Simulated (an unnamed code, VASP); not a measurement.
# LaZn: VASP beside the unnamed code, part 2 of 2

Wanted: the spread between two codes on one cell, functional and k mesh. The cell is taken from a series of runs on this material, whose earlier steps may have relaxed, scaled, displaced or heated it; both programs get it as it stands.

VASP 6.6.1 and the unnamed code.

So far: Starting point; VASP: relaxation of cell and atoms, PBEsol.

## Step 3: unnamed code: relaxation of cell and atoms, PBEsol

Level of this step: the unnamed code beside VASP: Kohn-Sham DFT, plane waves, PBEsol (unnamed code).

The unnamed code runs on its PAW soft_1 files.

The same cell, functional, mesh and smearing now go to the unnamed code, which takes its cutoff from its data sets.

input.yaml

```yaml
crystal:
  lattice:
    - [3.6892734302, 0.0, 0.0]
    - [0.0, 3.6892734302, 0.0]
    - [0.0, 0.0, 3.6892734302]
  atoms:
    - { symbol: La, position: [0.5, 0.5, 0.5] }
    - { symbol: Zn, position: [0.0, 0.0, 0.0] }
kpoints:
  mp_grid: { grid: [12, 12, 12] }
hamiltonian:
  xc: pbesol
  pseudopotentials: { kind: paw, paw: { folder: soft_1 }, xc_functional: pbe }
scf:
  occupations: { method: methfessel_paxton, width: 0.2 }
output:
  forces: true
  stress: true
  eigenvalues: true
relax:
  adjacent_minimum: "off"
  f_tol: 0.001
  max_steps: 60
  cell: { stress_tol: 0.01 }
```

The run is started by

```console
> dft run input.yaml --threads 4 --pin off --max-ram 10240MiB --backend cpu --events-out ev --progress --plain --runs-dir out
```

Numbers of over 12 decimals in the logs are rounded to 6 here.

What it wrote:

```text
Engine: dft, aarch64-unknown-linux-gnu
Pseudopotentials: kind: paw
Pseudopotential: La, paw, valence charge 11, recommended cutoff 420 eV (normal), soft_1/La.paw
Pseudopotential: Zn, paw, valence charge 12, recommended cutoff 420 eV (normal), soft_1/Zn.paw
Functional definition: PBEsol
  exchange = pbesol_x
  correlation = pbesol_c
Crystal: 2 atoms, lattice volume = 50.214 Å³
Basis set: ecut = 420 eV, 1021 PW (Γ), exchange–correlation on 50×50×50 points (8 copies of the dense FFT grid, shifted against one another)
Bands: 16, of which v1, the nominal top of the filled ones, is band 12 counted from 1 (11 counted from 0)
Symmetry: 48 space group operations
Space group: Pm-3m (ITA 221), of the structure as read, at distance tolerance 3.7e-5 Å
k-points: 84 of 1728
Non-local potential: La, projectors of the file, l = 0: 3, l = 1: 2, l = 2: 2, l = 3: 3
Non-local potential: Zn, projectors of the file, l = 0: 2, l = 1: 2, l = 2: 3, l = 3: 1
PAW form: soft (Blöchl's): semilocal exchange-correlation on the pseudo side does not see the compensation charge
PAW frozen core: La, regenerated for the run's functional, and the local potential with it (the file was generated under x = pbe(κ = 0.804, μ = 0.219515), c = pbe(β = 0.066725))
PAW frozen core: Zn, regenerated for the run's functional, and the local potential with it (the file was generated under x = pbe(κ = 0.804, μ = 0.219515), c = pbe(β = 0.066725))
PAW one-centre angular grid: La, 590 points (default); XC on 64 Gauss nodes
PAW one-centre angular grid: Zn, 590 points (default); XC on 64 Gauss nodes
Initial density: superposition of atomic densities (chi_scale 0.1, normalization cell, long waves kept (reshape's long-wave potential 0.00 eV rms))
Initial wavefunctions: pseudopotential atomic-orbital guess
Functional: x = pbesol(κ = 0.804, μ = 0.123457), c = pbesol(β = 0.046)
SCF iter   1: F=—  HF=-9444.243450 eV  |F-HF|=—  |Δ(HF+E_count)|=         —  Δρ=1.17e-1  dr2=5.94e0  ethr=3.10e-3  ⟨swp⟩=4.7  Hψ=6545  notcnv=0
preconditioner: auto → none  [metal: Δε(μ)=0.045 eV  Ē_g=8.196 eV  σ=0.200 eV  W_gap=0.19  n_scr=6 (ndim 8)  ℏωp=24.0 eV  f_vac=0.000  D(μ)=2.09/eV (n_scr^D=18)  sad-step TF]
SCF iter   2: F=—  HF=-9443.277134 eV  |F-HF|=—  |Δ(HF+E_count)|=   9.66e-1  S|Δr|=    0.00e0  Δρ=3.61e-2  dr2=1.03e0  ethr=3.10e-3  ⟨swp⟩=2.2  Hψ=2996  notcnv=0
SCF iter   3: F=—  HF=-9442.947670 eV  |F-HF|=—  |Δ(HF+E_count)|=   3.29e-1  S|Δr|=    0.00e0  Δρ=1.16e-2  dr2=6.08e-2  ethr=3.10e-3  ⟨swp⟩=2.9  Hψ=3095  notcnv=0
SCF iter   4: F=—  HF=-9442.934394 eV  |F-HF|=—  |Δ(HF+E_count)|=   1.33e-2  S|Δr|=    0.00e0  Δρ=2.56e-3  dr2=2.30e-3  ethr=2.64e-4  ⟨swp⟩=2.0  Hψ=3025  notcnv=0
SCF iter   5: F=—  HF=-9442.936584 eV  |F-HF|=—  |Δ(HF+E_count)|=   2.19e-3  S|Δr|=    0.00e0  Δρ=2.50e-3  dr2=1.64e-3  ethr=1.00e-5  ⟨swp⟩=2.0  Hψ=2529  notcnv=0
SCF iter   6: F=—  HF=-9442.936935 eV  |F-HF|=—  |Δ(HF+E_count)|=   3.51e-4  S|Δr|=    0.00e0  Δρ=1.50e-3  dr2=7.10e-4  ethr=7.11e-6  ⟨swp⟩=1.4  Hψ=1409  notcnv=0
SCF iter   7: F=—  HF=-9442.936813 eV  |F-HF|=—  |Δ(HF+E_count)|=   1.22e-4  S|Δr|=    0.00e0  Δρ=5.35e-4  dr2=9.51e-5  ethr=3.08e-6  ⟨swp⟩=2.6  Hψ=1949  notcnv=0
SCF iter   8: F=—  HF=-9442.936798 eV  |F-HF|=—  |Δ(HF+E_count)|=   1.44e-5  S|Δr|=    0.00e0  Δρ=6.62e-6  dr2=1.91e-8  ethr=4.35e-10  ⟨swp⟩=6.1  Hψ=8976  notcnv=0
SCF iter   9: F=-9442.936798 eV  HF=-9442.936798 eV  |F-HF|=5.29e-10  |Δ(HF+E_count)|=   3.62e-9  S|Δr|=    0.00e0  Δρ=1.83e-6  dr2=7.65e-10  ethr=8.31e-11  ⟨swp⟩=2.0  Hψ=4915  notcnv=0
SCF 1 converged in 9 iterations: F = -9442.936798 eV  dr2 = 7.65e-10
  greatest PAW one-centre occupation: 0.983 electrons in one spin orbital (limit 2), on the Zn atom at site 1 (counted from 0), in its partial waves of l = 2
relax step   1: F+E_penalty+E_count = -9442.93679825 eV  Δ(F+E_penalty+E_count) = +0.000e0 eV  max|allowed force component| = 3.155e-30 eV/Å  Δτ_max = 0.0000 Å  P = -0.042 GPa  Ω = 50.214 Å³  (9 SCF iters, dr2 threshold 1.00e-7 eV, accepted)
[...]
relax step   2: F+E_penalty+E_count = -9442.93681279 eV  Δ(F+E_penalty+E_count) = -1.454e-5 eV  max|allowed force component| = 5.029e-30 eV/Å  Δτ_max = 0.0000 Å  P = +0.009 GPa  Ω = 50.166 Å³  energy of the carried Pulay correction = +9.601e-6 eV  (5 SCF iters, dr2 threshold 4.38e-9 eV, accepted)
[...]
relax step   3: F+E_penalty+E_count = -9442.93680933 eV  Δ(F+E_penalty+E_count) = +3.453e-6 eV  max|allowed force component| = 6.442e-30 eV/Å  Δτ_max = 0.0000 Å  P = +0.009 GPa  Ω = 50.166 Å³  stress off target by 8.95e-3 GPa  SCF on the basis re-selected at this cell (its energy is not comparable with the rows above)  (6 SCF iters)
basis re-selected at this cell: Δ(F+E_penalty+E_count) = +3.453e-6 eV, ΔP = -0.000 GPa vs the last step (what re-selecting the basis moved, of the pressure what is left beyond the Pulay correction that the steps carried, after the strain that the cell walked since its last selection, with what the two solves' SCF thresholds leave and, on support functions, any second-order correction that the steps lacked; it is no m [...]
SCF converged after 6 iterations
Stability not checked: this state was not tested for a lower state beside it, because cold or Methfessel-Paxton smearing, or corrected tetrahedra, fill the levels in a way that the test cannot read (fill_not_monotonic; see scf.lower_state_search)
Free energy (F): -9442.936809 eV
Harris-Foulkes:  -9442.936809 eV  (|F-HF|=3.64e-12)
Internal energy: -9442.940857 eV  (E = F + TS)
E sigma→0 (E₀):  -9442.937821 eV
Entropy (-TS):   0.004048 eV (2.024 meV/atom)
Fermi energy:    11.215859 eV
--- Per-component energies (eV) ---
  E_band       = 14.431297
  E_kinetic    = 334.527758
  E_local      = -2254.150870  (includes V_loc(G=0)·N_el)
  E_nonlocal   = 905.590162
  E_hartree    = 857.089616
  E_xc         = -220.093595
  E_vxc        = -196.652443  (∫ρ·V_xc dr)
  E_paw        = -7185.758326  (= ΣΔE_a)
  E_vpaw       = -489.062274  (= ΣTr[D̂ρ^β])
  E_aug_tail   = -0.000259  (compensation charges beyond the density's cutoff)
  E_ewald      = -1881.111734
  E_core_change = 0.966392  (= ΣΔE_core)
  E_smearing   = 0.004048  (= −TS)
  E_closure    = -0.000000  (closes the sum)
  Σ components = -9442.936809   (vs F -9442.936809, Δ=0.00e0)
--- Forces (eV/Å), atoms counted from 1 ---
  atom   1  La     0.00000000     0.00000000     0.00000000
  atom   2  Zn    -0.00000000    -0.00000000     0.00000000
  max |Σ_I F_I| component: 1.24e-29 eV/Å
--- Stress (GPa, compression-positive) ---
        0.008953       0.000000       0.000000
        0.000000       0.008953       0.000000
        0.000000       0.000000       0.008953
  P = ⅓ Tr σ = 0.0090 GPa (0.090 kbar)
--- Band table (eV; the first three rows and the last of 84) ---
  k-point 0: bands = [... 8 lower, 4.2985, 5.0435, 10.7666, 10.7666, 13.0162, 13.0162, 13.0162, 13.1649]
  k-point 1: bands = [... 8 lower, 4.2993, 5.1657, 10.7934, 10.8391, 12.9454, 13.0049, 13.0049, 13.1504]
  k-point 2: bands = [... 8 lower, 4.3017, 5.5099, 10.8702, 10.9457, 12.7758, 12.9594, 12.9594, 13.1074]
  k-point 83: bands = [... 8 lower, 4.4278, 8.9708, 8.9708, 8.9708, 9.6211, 13.2033, 13.2033, 13.2033]
--- Relaxed structure (2 steps of the walk, 2 accepted, 1 SCFs on fresh bases) ---
  F+E_penalty+E_count = -9442.93680933 eV   max|allowed force component| = 6.442e-30 eV/Å   (the final SCF, on the basis selected at the relaxed cell)
  cell:  # Å, volume = 50.1655 Å³
    - [3.688092, 0.0, 0]
    - [0, 3.688092, 0.0]
    - [0, 0.0, 3.688092]
  atoms:
    - { symbol: La, position: [0.500000, 0.500000, 0.500000] }
    - { symbol: Zn, position: [0, 0, 0.0] }
```

It took 5 s on 4 threads of Arm Neoverse V1, shared host; peak memory 0.41 GiB.

In the SCF lines HF is the Harris–Foulkes energy and dr2 the Hartree energy of the density residual, in eV; the loop may stop once dr2 is under the threshold and the program's other checks hold. Hψ counts applications of the Hamiltonian.

## Step 4: Comparison

Known differences besides the potentials themselves: the cutoff is 420 eV in the unnamed code and 600 eV in VASP; the unnamed code makes its cores anew for this functional, VASP keeps those of its PBE data sets; the unnamed code adds a Pulay correction to the stress that steers its cell, VASP none. Total energies have different zeros and are not compared.

The two programs side by side:

```csv
quantity,unnamed code,VASP,difference
volume (Å³),50.17,50.19,-0.04 %
"edge a after relaxation, in the typed setting (Å)",3.688,3.689,-0.01 %
```

## Step 5: Summary of results

| Item | Value |
| --- | --- |
| difference in volume (relaxation of cell and atoms, PBEsol) | -0.043 % |

**Reading.** The difference in volume is -0.043 % (relaxation of cell and atoms, PBEsol), within the 1.2 % picked in this series as the mark of a large difference, as far as the stopping tolerances let one tell. How closely two codes agree says nothing of how well the functional describes the real material.

[Lines on the potential files, build, host, timing and source positions are cut from VASP's logs without a mark.]

[Logs are printed without paths, hosts, clocks, repeated set-up lines and the standing remarks that a program may print on its own settings, such as how far it seeks lower states.]

[Hosts, paths, dates, database ids (printed as entryN), source tags and the programs' standing remarks are cut or masked in the printed files.]

[VASP runs that did not converge can be left out without a line of their own.]
